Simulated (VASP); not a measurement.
# La7P8 (a cell with a defect) in VASP: notebook

Runs on La7P8 (a cell with a defect). Level: PBE. Tasks: single point.

Program: VASP 6.6.1. These are calculated values, not measurements. Logs are shortened: lines on timing, memory, paths and dates and some standing lists are left out, and cuts for length are marked.

### Step 1. The crystal as given

The cell holds a defect, 15 atoms: a = 8.546 Å, b = 8.546 Å, c = 8.546 Å, α = 60.00°, β = 60.00°, γ = 60.00°.

### Step 2. Single point, PBE

The input, INCAR:

```
PREC = Accurate
ENCUT = 520
EDIFF = 1E-6
ISMEAR = 0
SIGMA = 0.1
LREAL = Auto
LASPH = T
NELM = 80
ALGO = Fast
ISIF = 2
LWAVE = F
LCHARG = F
GGA = PE
NBANDS = 72
```

The input, KPOINTS:

```
Automatic mesh
0
Gamma
  2 2 2
```

The input, POSCAR:

```
La7P8
1.0
    0.0000000000      6.0430460000      6.0430460000
    6.0430460000      0.0000000000      6.0430460000
    6.0430460000      6.0430460000      0.0000000000
La P
7 8
Direct
    0.0085005145     -0.0277532225      0.0081328191
    0.0204421744      0.0010903442      0.4999892438
   -0.1562899736      0.5010305233      0.0000507195
    0.0084834701      0.5092185299      0.4712087249
    0.4878293993      0.0298749174     -0.0081254553
    0.4754349048      0.0010349086      0.5000491474
    0.4878025916      0.4929447004      0.5288368647
    0.2473527423      0.2549470913      0.2461498721
    0.2159680731      0.2600110937      0.7589679112
    0.2783191622      0.7475379966      0.2464754529
    0.2473394212      0.7471858563      0.7538881054
    0.7510973771      0.1938548871      0.3072041815
    0.7712528582      0.2546112507      0.7535409295
    0.7338517695      0.7421280593      0.2410885173
    0.7511040790      0.8082424824      0.6928852602
```

Potentials or basis: VASP PAW PBE potentials, release 64 (La, P).

The run is started by

```
cat potpaw_PBE.64/La/POTCAR potpaw_PBE.64/P/POTCAR > POTCAR
mpirun -np 1 vasp_std > vasp.out
```

OUTCAR:

```text
PREC = Accurate
   ENCUT = 520
   EDIFF = 1E-6
   ISMEAR = 0
   LREAL = Auto
   LASPH = T
   NELM = 80
   ISIF = 2
   GGA = PE

 ion  position               nearest neighbor table
   1  0.009  0.972  0.008-  11 2.90  13 2.99   9 3.01  14 3.06  10 3.08  12 3.16
   2  0.020  0.001  0.500-  12 2.83  15 2.83   8 2.91  11 2.91  10 3.06  13 3.06
   3  0.844  0.501  0.000-  12 2.74  15 2.74   9 3.12  14 3.12
   4  0.008  0.509  0.471-   8 2.90  13 2.99   9 3.01  14 3.06  10 3.08  15 3.16
   5  0.488  0.030  0.992-   8 2.90  10 2.99  14 3.01   9 3.06  13 3.08  15 3.16
   6  0.475  0.001  0.500-  12 2.87  15 2.88  11 2.92   8 2.92  14 3.13   9 3.13
   7  0.488  0.493  0.529-  11 2.90  10 2.99  14 3.01   9 3.06  13 3.08  12 3.16
   8  0.247  0.255  0.246-   4 2.90   5 2.90   2 2.91   6 2.92
   9  0.216  0.260  0.759-   1 3.01   4 3.01   7 3.06   5 3.06   3 3.12   6 3.13
  10  0.278  0.748  0.246-   5 2.99   7 2.99   2 3.06   4 3.08   1 3.08
  11  0.247  0.747  0.754-   7 2.90   1 2.90   2 2.91   6 2.92
  12  0.751  0.194  0.307-   3 2.74   2 2.83   6 2.87   1 3.16   7 3.16
  13  0.771  0.255  0.754-   4 2.99   1 2.99   2 3.06   7 3.08   5 3.08
  14  0.734  0.742  0.241-   7 3.01   5 3.01   4 3.06   1 3.06   3 3.12   6 3.13
  15  0.751  0.808  0.693-   3 2.74   2 2.83   6 2.88   5 3.16   4 3.16

  LATTYP: Found a face centered cubic cell.
 ALAT       =    12.0860920000

  Lattice vectors:

 A1 = (   0.0000000000,   6.0430460000,   6.0430460000)
 A2 = (   6.0430460000,   0.0000000000,   6.0430460000)
 A3 = (   6.0430460000,   6.0430460000,   0.0000000000)

Analysis of symmetry for initial positions (statically):
=====================================================================
 Subroutine PRICEL returns:
 Original cell was already a primitive cell.

 Routine SETGRP: Setting up the symmetry group for a
 face centered cubic supercell.

 Subroutine GETGRP returns: Found  1 space group operations
 (whereof  1 operations were pure point group operations)
 out of a pool of 48 trial point group operations.

The static configuration has the point symmetry C_1 .

Analysis of symmetry for dynamics (positions and initial velocities):
=====================================================================
 Subroutine PRICEL returns:
 Original cell was already a primitive cell.

 Routine SETGRP: Setting up the symmetry group for a
 face centered cubic supercell.

 Subroutine GETGRP returns: Found  1 space group operations
[... 129 lines left out ...]
   IALGO  =     68    algorithm
   IMIX   =      4    mixing-type and parameters
     AMIX     =   0.40;   BMIX     =  1.00
     AMIX_MAG =   1.60;   BMIX_MAG =  1.00
  volume/ion in A,a.u.               =      29.42       198.57
  Fermi-wavevector in a.u.,A,eV,Ry     =   1.051649  1.987329 15.047581  1.105966
  Thomas-Fermi vector in A             =   2.186701
   LORBIT       =      0    0 simple, 1 ext, 2 COOP (PROOUT), +10 PAW based schemes
   GGA     = PE    functional components
   LHFCALC =     F    Hartree Fock is set to
   AEXX    =    0.0000 exact exchange contribution
   IVDW    =     0    specifies the selected vdW correction
   LEPSILON=     F    determine dielectric tensor
   LRPA    =     F    only Hartree local field effects (RPA)
 non-spin polarized calculation
 RMM-DIIS sequential band-by-band and
 Gauss-broadening in eV      SIGMA  =   0.10
  energy-cutoff  :      520.00
  volume of cell :      441.36
 maximum number of plane-waves:     11935
 NGX is ok and might be reduce to    64
   NGX = 31   NGY = 31   NGZ = 31

 number of electron     116.9999997 magnetization

 Free energy of the ion-electron system (eV)
  ---------------------------------------------------
  ext. energy  EPLUGINS =         0.00000000
  ---------------------------------------------------
  free energy    TOTEN  =       -93.82958498 eV

  energy without entropy =      -93.75058374  energy(sigma->0) =      -93.79008436

 E-fermi :   5.4572     XC(G=0):  -9.2162

 val. band max:        5.4214322892   @ k =   0.5000   0.5000   0.5000
 cond. band min:       5.5068655743   @ k =   0.5000   0.5000   0.5000
 fundamental gap:      0.0854332850
 Fermi energy:         5.4571589525

 k-point     1 :       0.0000    0.0000    0.0000
  band No.  band energies     occupation
      1     -26.8479      2.00000
      2     -26.4228      2.00000
      3     -26.4066      2.00000
      4     -26.3990      2.00000
      5     -26.3859      2.00000
      6     -26.2574      2.00000
[... 573 lines left out ...]
     69       7.8506      0.00000
     70       7.8944      0.00000
 [bands above 70 left out]

------------------------ aborting loop because EDIFF is reached ----------------------------------------

  FORCE on cell =-STRESS in cart. coord.  units (eV):
  Direction    XX          YY          ZZ          XY          YZ          ZX
  --------------------------------------------------------------------------------------
  -------------------------------------------------------------------------------------
  Total       -3.0077470      2.6080744      2.6070937     -0.0004382     -1.5464848     -0.0003321
  in kB      -10.9182790      9.4674467      9.4638864     -0.0015906     -5.6138206     -0.0012055
  external PRESSURE =       2.6710181 kB  Pullay stress =       0.0000000 kB

 VOLUME and BASIS-vectors are now :
 -----------------------------------------------------------------------------
  energy-cutoff  :      520.00
  volume of cell :      441.36
      direct lattice vectors                 reciprocal lattice vectors
     0.000000000  6.043046000  6.043046000    -0.082739731  0.082739731  0.082739731
     6.043046000  0.000000000  6.043046000     0.082739731 -0.082739731  0.082739731
     6.043046000  6.043046000  0.000000000     0.082739731  0.082739731 -0.082739731

 POSITION                                       TOTAL-FORCE (eV/Angst)
 -----------------------------------------------------------------------------------
      5.92448      0.10052      5.92670         0.028396     -0.092970     -0.023947
      3.02805      3.14499      0.13012         0.000216     -0.086288     -0.087880
      3.02806      5.09889      8.12633         0.000900      0.722906      0.724367
      5.92477      2.89880      3.12850         0.027599     -0.022979     -0.092892
      6.17448      8.94192      3.12851        -0.028006     -0.022998     -0.093124
      3.02807      5.89489      2.87933         0.001273     -0.041152     -0.039319
      6.17467      6.14360      5.92670        -0.029223     -0.093215     -0.023815
      3.02815      2.98226      3.03542        -0.000602     -0.038200     -0.067168
      6.15774      5.89158      2.87636        -0.047547      0.008820      0.009355
      6.00687      3.17136      6.19930         0.091365     -0.088794     -0.089197
      9.07106      6.05046      6.00996        -0.000008     -0.066345     -0.038254
      3.02792      6.39537      5.71039         0.000046     -0.083537     -0.013370
      6.09231      9.21440      6.19934        -0.091478     -0.089217     -0.089685
      5.94162      5.89161      8.91941         0.047577      0.007879      0.008468
      9.07138      8.72609      9.42320        -0.000508     -0.013910     -0.083540
 -----------------------------------------------------------------------------------
    total drift:                                0.004197     -0.000374      0.002651

  FREE ENERGIE OF THE ION-ELECTRON SYSTEM (eV)
  ---------------------------------------------------
  free  energy   TOTEN  =       -93.8295849753 eV

  energy  without entropy=      -93.7505837426  energy(sigma->0) =      -93.79008436
```

OSZICAR:

```text
N       E                     dE             d eps       ncg     rms          rms(c)
DAV:   1     0.146124979426E+04    0.14612E+04   -0.39508E+04  1152   0.203E+03
DAV:   2     0.370495821312E+03   -0.10908E+04   -0.10587E+04  1632   0.421E+02
[... 13 lines left out ...]
RMM:  61    -0.938295823877E+02   -0.36521E-06   -0.19427E-05  1102   0.176E-02    0.323E-02
RMM:  62    -0.938295822772E+02    0.11049E-06   -0.16005E-05  1078   0.164E-02    0.306E-02
RMM:  63    -0.938295835873E+02   -0.13100E-05   -0.14927E-05  1058   0.167E-02    0.307E-02
RMM:  64    -0.938295846517E+02   -0.10644E-05   -0.12346E-05  1061   0.153E-02    0.307E-02
RMM:  65    -0.938295856865E+02   -0.10348E-05   -0.11451E-05  1046   0.150E-02    0.309E-02
RMM:  66    -0.938295849753E+02    0.71121E-06   -0.94598E-06  1043   0.158E-02
   1 F= -.93829585E+02 E0= -.93790084E+02  d E =-.790012E-01
```

stdout:

```text
POSCAR found type information on POSCAR LaP
 POSCAR found :  2 types and      15 ions
 scaLAPACK will be used
 LDA part: xc-table for (Slater+PW92), standard interpolation
 POSCAR, INCAR and KPOINTS ok, starting setup
 FFT: planning ... GRIDC
 FFT: planning ... GRID_SOFT
 FFT: planning ... GRID
 WAVECAR not read
 entering main loop
WARNING in EDDRMM: call to ZHEGV failed, returncode =   8  4     61
WARNING in EDDRMM: call to ZHEGV failed, returncode =   6  3     47
WARNING in EDDRMM: call to ZHEGV failed, returncode =   8  4     59
WARNING in EDDRMM: call to ZHEGV failed, returncode =   8  4     49
WARNING in EDDRMM: call to ZHEGV failed, returncode =   8  4     50
```

Run time: 23 min. Hardware: 1 thread of Intel Xeon 6975P-C (Granite Rapids), shared host; peak memory 0.68 GiB.

Results:

- Free energy: -93.8296 eV
- Pressure: 0.3 GPa
- Largest force: 1.023 eV/Å
- Band gap on the k mesh: none (metal or under the smearing width)

Forces in eV/Å, atoms in the order of the input:
```
La   0.028 -0.093 -0.024
La   0.000 -0.086 -0.088
La   0.001  0.723  0.724
La   0.028 -0.023 -0.093
La  -0.028 -0.023 -0.093
La   0.001 -0.041 -0.039
La  -0.029 -0.093 -0.024
P   -0.001 -0.038 -0.067
P   -0.048  0.009  0.009
P    0.091 -0.089 -0.089
P    0.000 -0.066 -0.038
P    0.000 -0.084 -0.013
P   -0.091 -0.089 -0.090
P    0.048  0.008  0.008
P   -0.001 -0.014 -0.084
```

Caveat: the k mesh is coarse (spacing up to 0.45 Å⁻¹), so the values aren't converged. The run has no spin-orbit coupling, so splittings on La are missing.

### Step 3. Single point, PBE

The input, INCAR:

```
PREC     = Accurate       # precision mode
ENCUT    = 520            # plane-wave cutoff, eV
EDIFF    = 1E-6           # SCF threshold, eV
ISMEAR   = 0              # smearing method
SIGMA    = 0.1            # smearing width, eV
LREAL    = Auto         
LASPH    = True           # aspherical terms in the spheres
NELM     = 80             # most SCF steps
ALGO     = Fast           # electronic algorithm
ISIF     = 2              # what is computed and relaxed
LWAVE    = False          # write WAVECAR
LCHARG   = False          # write CHGCAR
GGA      = PE             # functional
NBANDS   = 72             # bands
```

The input, KPOINTS:

```
regular mesh
0
Gamma
  2 2 2
```

The input, POSCAR:

```
La7P8
1.0
    0.0000000000      6.0430460000      6.0430460000
    6.0430460000      0.0000000000      6.0430460000
    6.0430460000      6.0430460000      0.0000000000
La P
7 8
Direct
    0.0118858106     -0.0313744923      0.0080681994
    0.0275984164      0.0011033343      0.4999021189
   -0.2502204186      0.5010187743     -0.0000263940
    0.0118940018      0.5092958088      0.4674314907
    0.4876198195      0.0335711494     -0.0082885353
    0.4718674986      0.0010441754      0.4999587956
    0.4875849861      0.4929279870      0.5323716715
    0.2497280345      0.2568947845      0.2441176188
    0.2090798250      0.2608135037      0.7596662345
    0.2904533575      0.7413122455      0.2401734159
    0.2497127277      0.7452436238      0.7557464398
    0.7497311786      0.1842734608      0.3166984001
    0.7709381990      0.2608305480      0.7596839408
    0.7285410371      0.7413572559      0.2402109797
    0.7497296893      0.8177973492      0.6832501358
```

Potentials or basis: VASP PAW PBE potentials, release 64 (La, P).

The run is started by

```
cat potpaw_PBE.64/La/POTCAR potpaw_PBE.64/P/POTCAR > POTCAR
mpirun -np 1 vasp_std > vasp.out
```

Run time: 26 min. Hardware: 1 thread of Intel Xeon 6975P-C (Granite Rapids), shared host; peak memory 0.68 GiB.

The run converged. Its results:

```yaml
Free_energy: -93.4824 eV
Pressure: 0.2 GPa
Largest_force: 0.069 eV/Å
Band_gap_on_the_k_mesh: none (metal or under the smearing width)
```

Forces in eV/Å, atoms in the order of the input:
```
La   0.008  0.000  0.001
La   0.001  0.015  0.015
La   0.002 -0.001  0.003
La   0.007  0.003 -0.002
La  -0.007  0.002 -0.002
La   0.000 -0.015 -0.014
La  -0.007  0.000  0.001
P   -0.001  0.022 -0.022
P   -0.007  0.010  0.008
P    0.005 -0.010 -0.010
P    0.001 -0.023  0.023
P    0.000  0.048 -0.048
P   -0.008 -0.010 -0.011
P    0.005  0.010  0.010
P    0.002 -0.049  0.049
```

Stress tensor (GPa, compression positive):
```
-1.77  0.00  0.00
 0.00  1.13 -0.55
 0.00 -0.55  1.13
```

Levels at points of the mesh, in eV from the Fermi level:
```tsv
k point	band 56	band 57	band 58	band 59	band 60	band 61	band 62	band 63
(0.00, 0.00, 0.00)	-0.15	-0.14	-0.10	0.20	0.64	0.75	0.97	1.04
(0.50, 0.00, 0.00)	-0.66	-0.57	-0.01	0.06	0.80	1.42	1.60	1.73
(0.00, 0.50, 0.00)	-0.64	-0.40	-0.19	-0.17	0.11	1.02	1.48	1.57
(0.00, 0.00, 0.50)	-0.64	-0.40	-0.19	-0.17	0.11	1.02	1.48	1.57
(0.50, 0.50, 0.50)	-0.66	-0.57	-0.01	0.06	0.80	1.42	1.60	1.73
(0.50, 0.50, 0.00)	-0.53	-0.24	-0.18	-0.02	0.03	0.75	1.24	2.03
(0.00, 0.50, 0.50)	-0.48	-0.26	-0.19	0.00	0.65	1.10	1.81	2.02
(0.50, 0.00, 0.50)	-0.53	-0.24	-0.18	-0.02	0.03	0.75	1.24	2.03
```

Caveat: the k mesh is coarse (spacing up to 0.45 Å⁻¹), so the values aren't converged. The run has no spin-orbit coupling, so splittings on La are missing.

### Step 4. Single point, PBE

The input, INCAR:

```
SYSTEM = La7P8
  PREC = Accurate
  ENCUT = 520
  EDIFF = 1E-7
  ISMEAR = 0
  SIGMA = 0.1
  LREAL = Auto
  LASPH = .True.
  NELM = 100
  ALGO = Fast
  ISIF = 2
  LWAVE = .False.
  LCHARG = .True.
  GGA = PE
  LELF = .True.
  LVHAR = .True.
  NBANDS = 72
```

The input, KPOINTS:

```
Automatic mesh
0
Gamma
  2 2 2
  0 0 0
```

The input, POSCAR:

```
La7P8
1.0
    0.0000000000      6.0430460000      6.0430460000
    6.0430460000      0.0000000000      6.0430460000
    6.0430460000      6.0430460000      0.0000000000
La P
7 8
Direct
    0.0116506643     -0.0277607518      0.0079649402
    0.0240436694      0.0011346927      0.4997820635
   -0.3442490757      0.5010210083     -0.0001110367
    0.0116409010      0.5092667671      0.4710272766
    0.4910239803      0.0298984155     -0.0083519967
    0.4790561747      0.0010634538      0.4998736564
    0.4909566301      0.4929486719      0.5286604636
    0.2522007941      0.2549904469      0.2459393822
    0.2211722367      0.2546068655      0.7533718923
    0.2835187751      0.7421346784      0.2408821644
    0.2520993552      0.7472201933      0.7536869651
    0.7484345643      0.1938731726      0.3070243880
    0.7656197719      0.2600399699      0.7587801748
    0.7282025488      0.7475715889      0.2463409181
    0.7484286898      0.8082503426      0.6927157265
```

The run is started by

```
cat potpaw_PBE.64/La/POTCAR potpaw_PBE.64/P/POTCAR > POTCAR
mpirun -np 1 vasp_std > vasp.out
```

It took 38 min on 1 thread of Intel Xeon 6975P-C (Granite Rapids), shared host; peak memory 0.67 GiB.

The run converged. Its results:

```yaml
Free_energy: -93.8299 eV
Pressure: 0.3 GPa
Largest_force: 1.025 eV/Å
Band_gap_on_the_k_mesh: none (metal or under the smearing width)
```

Forces in eV/Å, atoms in the order of the input:
```
La   0.029  0.024  0.094
La   0.000  0.042  0.042
La   0.001 -0.727 -0.723
La   0.028  0.094  0.023
La  -0.027  0.094  0.022
La   0.000  0.088  0.087
La  -0.029  0.024  0.094
P   -0.001  0.068  0.039
P   -0.091  0.091  0.090
P    0.049 -0.009 -0.009
P    0.000  0.039  0.066
P   -0.001  0.012  0.082
P   -0.048 -0.010 -0.008
P    0.091  0.089  0.089
P    0.000  0.083  0.013
```

Stress tensor (GPa, compression positive):
```
-1.09  0.00  0.00
 0.00  0.94 -0.56
 0.00 -0.56  0.94
```

Levels at points of the mesh, in eV from the Fermi level:
```csv
k point,band 55,band 56,band 57,band 58,band 59,band 60,band 61,band 62,band 63,band 64
"(0.00, 0.00, 0.00)",-0.24,-0.15,-0.05,-0.04,0.18,0.31,0.54,0.84,0.98,1.80
"(0.50, 0.00, 0.00)",-0.79,-0.74,-0.61,-0.04,0.05,0.09,1.48,1.62,1.68,1.79
"(0.00, 0.50, 0.00)",-0.78,-0.66,-0.44,-0.34,-0.07,0.20,1.17,1.54,1.59,1.62
"(0.00, 0.00, 0.50)",-0.78,-0.66,-0.44,-0.34,-0.07,0.20,1.17,1.54,1.59,1.62
"(0.50, 0.50, 0.50)",-0.79,-0.74,-0.61,-0.04,0.05,0.09,1.48,1.62,1.68,1.79
"(0.50, 0.50, 0.00)",-0.51,-0.42,-0.30,-0.16,-0.07,0.07,0.86,1.24,2.13,2.18
"(0.00, 0.50, 0.50)",-0.57,-0.53,-0.33,-0.16,-0.04,0.09,1.00,1.98,2.09,2.11
"(0.50, 0.00, 0.50)",-0.51,-0.42,-0.30,-0.16,-0.07,0.07,0.86,1.24,2.13,2.18
```

Caveat: the k mesh is coarse (spacing up to 0.45 Å⁻¹), so the values aren't converged. The run has no spin-orbit coupling, so splittings on La are missing.

[end of part 1 of 2]
